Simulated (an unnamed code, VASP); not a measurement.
# SnO2: VASP beside the unnamed code, part 2 of 2

Aim: how closely do two programs agree when they are given the same cell, functional and k mesh? The cell is taken from a series of runs on this material, whose earlier steps may have relaxed, scaled, displaced or heated it; both programs get it as it stands.

VASP 6.6.1 and the unnamed code.

So far. Step 2 (VASP: single point, LDA, pair 1): The run ends at a pressure of -10.50 GPa, with forces up to 0.025 eV/Å.

## (5) the unnamed code: single point, LDA, pair 2

Level of this step: the unnamed code beside VASP: Kohn-Sham DFT, plane waves, LDA (unnamed code).

With cell and atoms fixed, the geometry can't cause a difference; cores, projectors, grids and the points listed under the comparison can. The cell compared in this pair holds 156.14 Å³, against 148.60 Å³ for the pair before.

The cell is taken from a series of runs on this material, whose earlier steps may have relaxed, scaled, displaced or heated it; both programs get it as it stands.

The input, input.yaml:

```yaml
crystal:
  lattice:
    - [4.8772005551, 0.0, 0.0]
    - [0.0, 5.9234395969, 0.0]
    - [0.0, 0.0, 5.4045276775]
  atoms:
    - { symbol: Sn, position: [0.5, 0.6595226513, 0.75] }
    - { symbol: Sn, position: [0.0, 0.8404773487, 0.25] }
    - { symbol: Sn, position: [0.5, 0.3404773487, 0.25] }
    - { symbol: Sn, position: [0.0, 0.1595226513, 0.75] }
    - { symbol: O, position: [0.7228814868, 0.6140072986, 0.0802277506] }
    - { symbol: O, position: [0.2228814868, 0.8859927014, 0.9197722494] }
    - { symbol: O, position: [0.7771185132, 0.8859927014, 0.5802277506] }
    - { symbol: O, position: [0.2771185132, 0.6140072986, 0.4197722494] }
    - { symbol: O, position: [0.7228814868, 0.3859927014, 0.5802277506] }
    - { symbol: O, position: [0.2228814868, 0.1140072986, 0.4197722494] }
    - { symbol: O, position: [0.7771185132, 0.1140072986, 0.0802277506] }
    - { symbol: O, position: [0.2771185132, 0.3859927014, 0.9197722494] }
kpoints:
  mp_grid: { grid: [6, 4, 4] }
  band_path:
    path:
      - [0.0, 0.0, 0.0]
      - [0.5, 0.0, 0.0]
      - [0.5, 0.5, 0.0]
      - [0.0, 0.5, 0.0]
      - [0.0, 0.0, 0.5]
      - [0.5, 0.0, 0.5]
      - [0.5, 0.5, 0.5]
      - [0.0, 0.5, 0.5]
      - [0.4, 0.0, 0.0]
    npoints: 1
hamiltonian:
  xc: lda
  pseudopotentials: { kind: paw, paw: { folder: soft_1 }, xc_functional: pbe }
scf:
  occupations: { method: fermi_dirac, width: 0.02 }
  n_extra_bands: 8
output:
  eigenvalues: true
  forces: true
  stress: true
```

Started as:

```sh
> dft run input.yaml --threads 2 --pin off --max-ram 92160MiB --backend cuda --events-out ev --progress --plain --runs-dir out --devices 1 --max-vram 13GiB
```

Numbers of over 12 decimals in the logs are rounded to 6 here.

Log:

```text
[...]
GPUs: using 1 of 1 available (devices: 1).
[...]
GPU FFT provider: cuFFT
GPU libraries: cuBLAS 13.8.2, cuFFT 12.4.0, cuSOLVER 12.3.4
Crystal: 12 atoms, lattice volume = 156.136 Å³
Basis set: ecut = 420 eV, 3025 PW (Γ)
Bands: 60, of which v1, the nominal top of the filled ones, is band 52 counted from 1 (51 counted from 0)
Symmetry: 8 space group operations
[...]
k-point 0: bands = [... 48 lower, 7.0216, 7.4939, 7.5683, 7.5691, 7.9534, 12.6096, 12.9053, 13.6307, ... 4 higher]
  k-point 1: bands = [... 48 lower, 7.0858, 7.4660, 7.4942, 7.5304, 9.3089, 12.4391, 12.6015, 13.2753, ... 4 higher]
  k-point 2: bands = [... 48 lower, 7.4065, 7.4065, 7.4717, 7.4717, 11.0954, 11.0954, 12.7367, 12.7367, ... 4 higher]
  k-point 35: bands = [... 48 lower, 7.3115, 7.3115, 7.3115, 7.3115, 11.9966, 11.9966, 11.9966, 11.9966, ... 4 higher]
[key lines of the parts left out:]
SCF converged after 8 iterations
Free energy (F): -27959.905990 eV
Fermi energy:    7.820219 eV
P = ⅓ Tr σ = -17.5409 GPa (-175.409 kbar)
```

It took 12 s on 1 × NVIDIA H100 80GB HBM3 (shared by up to 6 runs) with 2 threads of AMD EPYC 7R13 (Zen 3), shared host; peak memory 0.94 GiB.

## (6) VASP: single point, LDA, pair 2

The same cell, functional (in two slightly different forms), mesh and smearing now go to VASP, with its own data sets.

The input, INCAR:

```
SYSTEM = SnO2
PREC = Accurate
ENCUT = 600
EDIFF = 1E-06
NELM = 120
ISMEAR = -1
SIGMA = 0.02
LREAL = .FALSE.
ALGO = Normal
GGA = PW92
NBANDS = 64
LORBIT = 11
LWAVE = .FALSE.
LCHARG = .FALSE.
ISIF = 2
LASPH = .TRUE.
GGA_COMPAT = .FALSE.
EFERMI = MIDGAP
KPAR = 2
```

The input, POSCAR:

```
SnO2
1.0
    4.8772005551      0.0000000000      0.0000000000
    0.0000000000      5.9234395969      0.0000000000
    0.0000000000      0.0000000000      5.4045276775
Sn O
4 8
Direct
    0.5000000000      0.6595226513      0.7500000000
    0.0000000000      0.8404773487      0.2500000000
    0.5000000000      0.3404773487      0.2500000000
    0.0000000000      0.1595226513      0.7500000000
    0.7228814868      0.6140072986      0.0802277506
    0.2228814868      0.8859927014      0.9197722494
    0.7771185132      0.8859927014      0.5802277506
    0.2771185132      0.6140072986      0.4197722494
    0.7228814868      0.3859927014      0.5802277506
    0.2228814868      0.1140072986      0.4197722494
    0.7771185132      0.1140072986      0.0802277506
    0.2771185132      0.3859927014      0.9197722494
```

The input, KPOINTS:

```
Automatic mesh
0
Gamma
6 4 4
0 0 0
```

The projector-augmented-wave data sets are Sn_d and O (LDA family, release 64).

Started as:

```sh
> mpirun -np 2 vasp_std
```

Log:

```text
[banner, memory and clock lines left out]
running    2 mpi-ranks, on    1 nodes
[...]
[... a notice as in an earlier step ...]

 LDA part: xc-table for (Slater(with rela. corr.)+PW92), standard interpolation
 POSCAR, INCAR and KPOINTS ok, starting setup
[...]
entering main loop
       N       E                     dE             d eps       ncg     rms          rms(c)
DAV:   1     0.165652800835E+04    0.16565E+04   -0.52737E+04  5296   0.274E+03
DAV:   2     0.277366491457E+03   -0.13792E+04   -0.13051E+04  4792   0.847E+02
DAV:   3    -0.638206229148E+02   -0.34119E+03   -0.33245E+03  5048   0.291E+02
DAV:   4    -0.945587953542E+02   -0.30738E+02   -0.30365E+02  5744   0.955E+01
[...]
DAV:  12    -0.835755503238E+02    0.88157E-05   -0.10664E-04  6224   0.711E-02    0.274E-02
DAV:  13    -0.835755460865E+02    0.42373E-05   -0.24614E-05  5712   0.234E-02    0.507E-03
DAV:  14    -0.835755461964E+02   -0.10987E-06   -0.13980E-06  3456   0.703E-03
   1 F= -.83575546E+02 E0= -.83575544E+02  d E =-.536383E-05
```

Hardware: 2 MPI ranks of AMD EPYC 7R43 (Zen 3), shared host.

From OUTCAR (step 6):

```text
  Total      -16.3878911    -16.2072356    -17.1613674      0.0000000      0.0000000      0.0000000
  in kB     -168.1633413   -166.3095557   -176.1003211      0.0000000      0.0000000      0.0000000
  external PRESSURE =    -170.1910727 kB  Pullay stress =       0.0000000 kB

 POSITION                                       TOTAL-FORCE (eV/Angst)
 -----------------------------------------------------------------------------------
      2.43860      3.90664      4.05340        -0.000000      0.031556      0.000000
      0.00000      4.97852      1.35113        -0.000000     -0.031556      0.000000
      2.43860      2.01680      1.35113        -0.000000     -0.031556      0.000000
      0.00000      0.94492      4.05340        -0.000000      0.031556      0.000000
      3.52564      3.63704      0.43359         0.014820     -0.001484      0.011562
      1.08704      5.24812      4.97093         0.014820      0.001484     -0.011562
      3.79016      5.24812      3.13586        -0.014820      0.001484      0.011562
      1.35156      3.63704      2.26867        -0.014820     -0.001484     -0.011562
      3.52564      2.28640      3.13586         0.014820      0.001484      0.011562
      1.08704      0.67532      2.26867         0.014820     -0.001484     -0.011562
      3.79016      0.67532      0.43359        -0.014820     -0.001484      0.011562
      1.35156      2.28640      4.97093        -0.014820      0.001484     -0.011562
 -----------------------------------------------------------------------------------
    total drift:                               -0.000000      0.000000     -0.000000

  FREE ENERGIE OF THE ION-ELECTRON SYSTEM (eV)
  ---------------------------------------------------
  free  energy   TOTEN  =       -83.5755461964 eV

  energy  without entropy=      -83.5755408326  energy(sigma->0) =      -83.57554351

[... 1 part as in an earlier step ...]

[... 2 further parts left out ...]
[key lines of the parts left out:]
E-fermi :   4.7691
```

The run ends at a pressure of -17.02 GPa, with forces up to 0.032 eV/Å.

## (7) Comparison

The two programs side by side:

```csv
quantity,unnamed code,VASP,difference
pressure (GPa),-17.54,-17.02,-0.52
gap on the k mesh (eV),0.290,0.315,-0.025
```

The largest component of a force difference here is 26 meV/Å. A gap on the mesh is an upper bound, since the band edges may lie between its points.

## (8) Summary of results

```
r.m.s. force difference (single point, LDA, pair 1) : 13 meV/Å
difference in pressure (single point, LDA, pair 1)  : -0.69 GPa
r.m.s. force difference (single point, LDA, pair 2) : 13 meV/Å
difference in pressure (single point, LDA, pair 2)  : -0.52 GPa
```

What this shows: The r.m.s. force difference is 13 meV/Å (single point, LDA, pair 2), beyond the 12 meV/Å picked in this series as the mark of a large difference. What causes the difference of the single point, LDA, pair 1 pair stays open here. What causes the difference of the single point, LDA, pair 2 pair stays open here. 1 further pair of this series is not shown here. How closely two codes agree says nothing of how well the functional describes the real material.

[Lines on the potential files, build, host, timing and source positions are cut from VASP's logs without a mark.]

[Logs are printed without paths, hosts, clocks, repeated set-up lines and the standing remarks that a program may print on its own settings, such as how far it seeks lower states.]

[Hosts, paths, dates, database ids (printed as entryN), source tags and the programs' standing remarks are cut or masked in the printed files.]

[VASP runs that did not converge can be left out without a line of their own.]
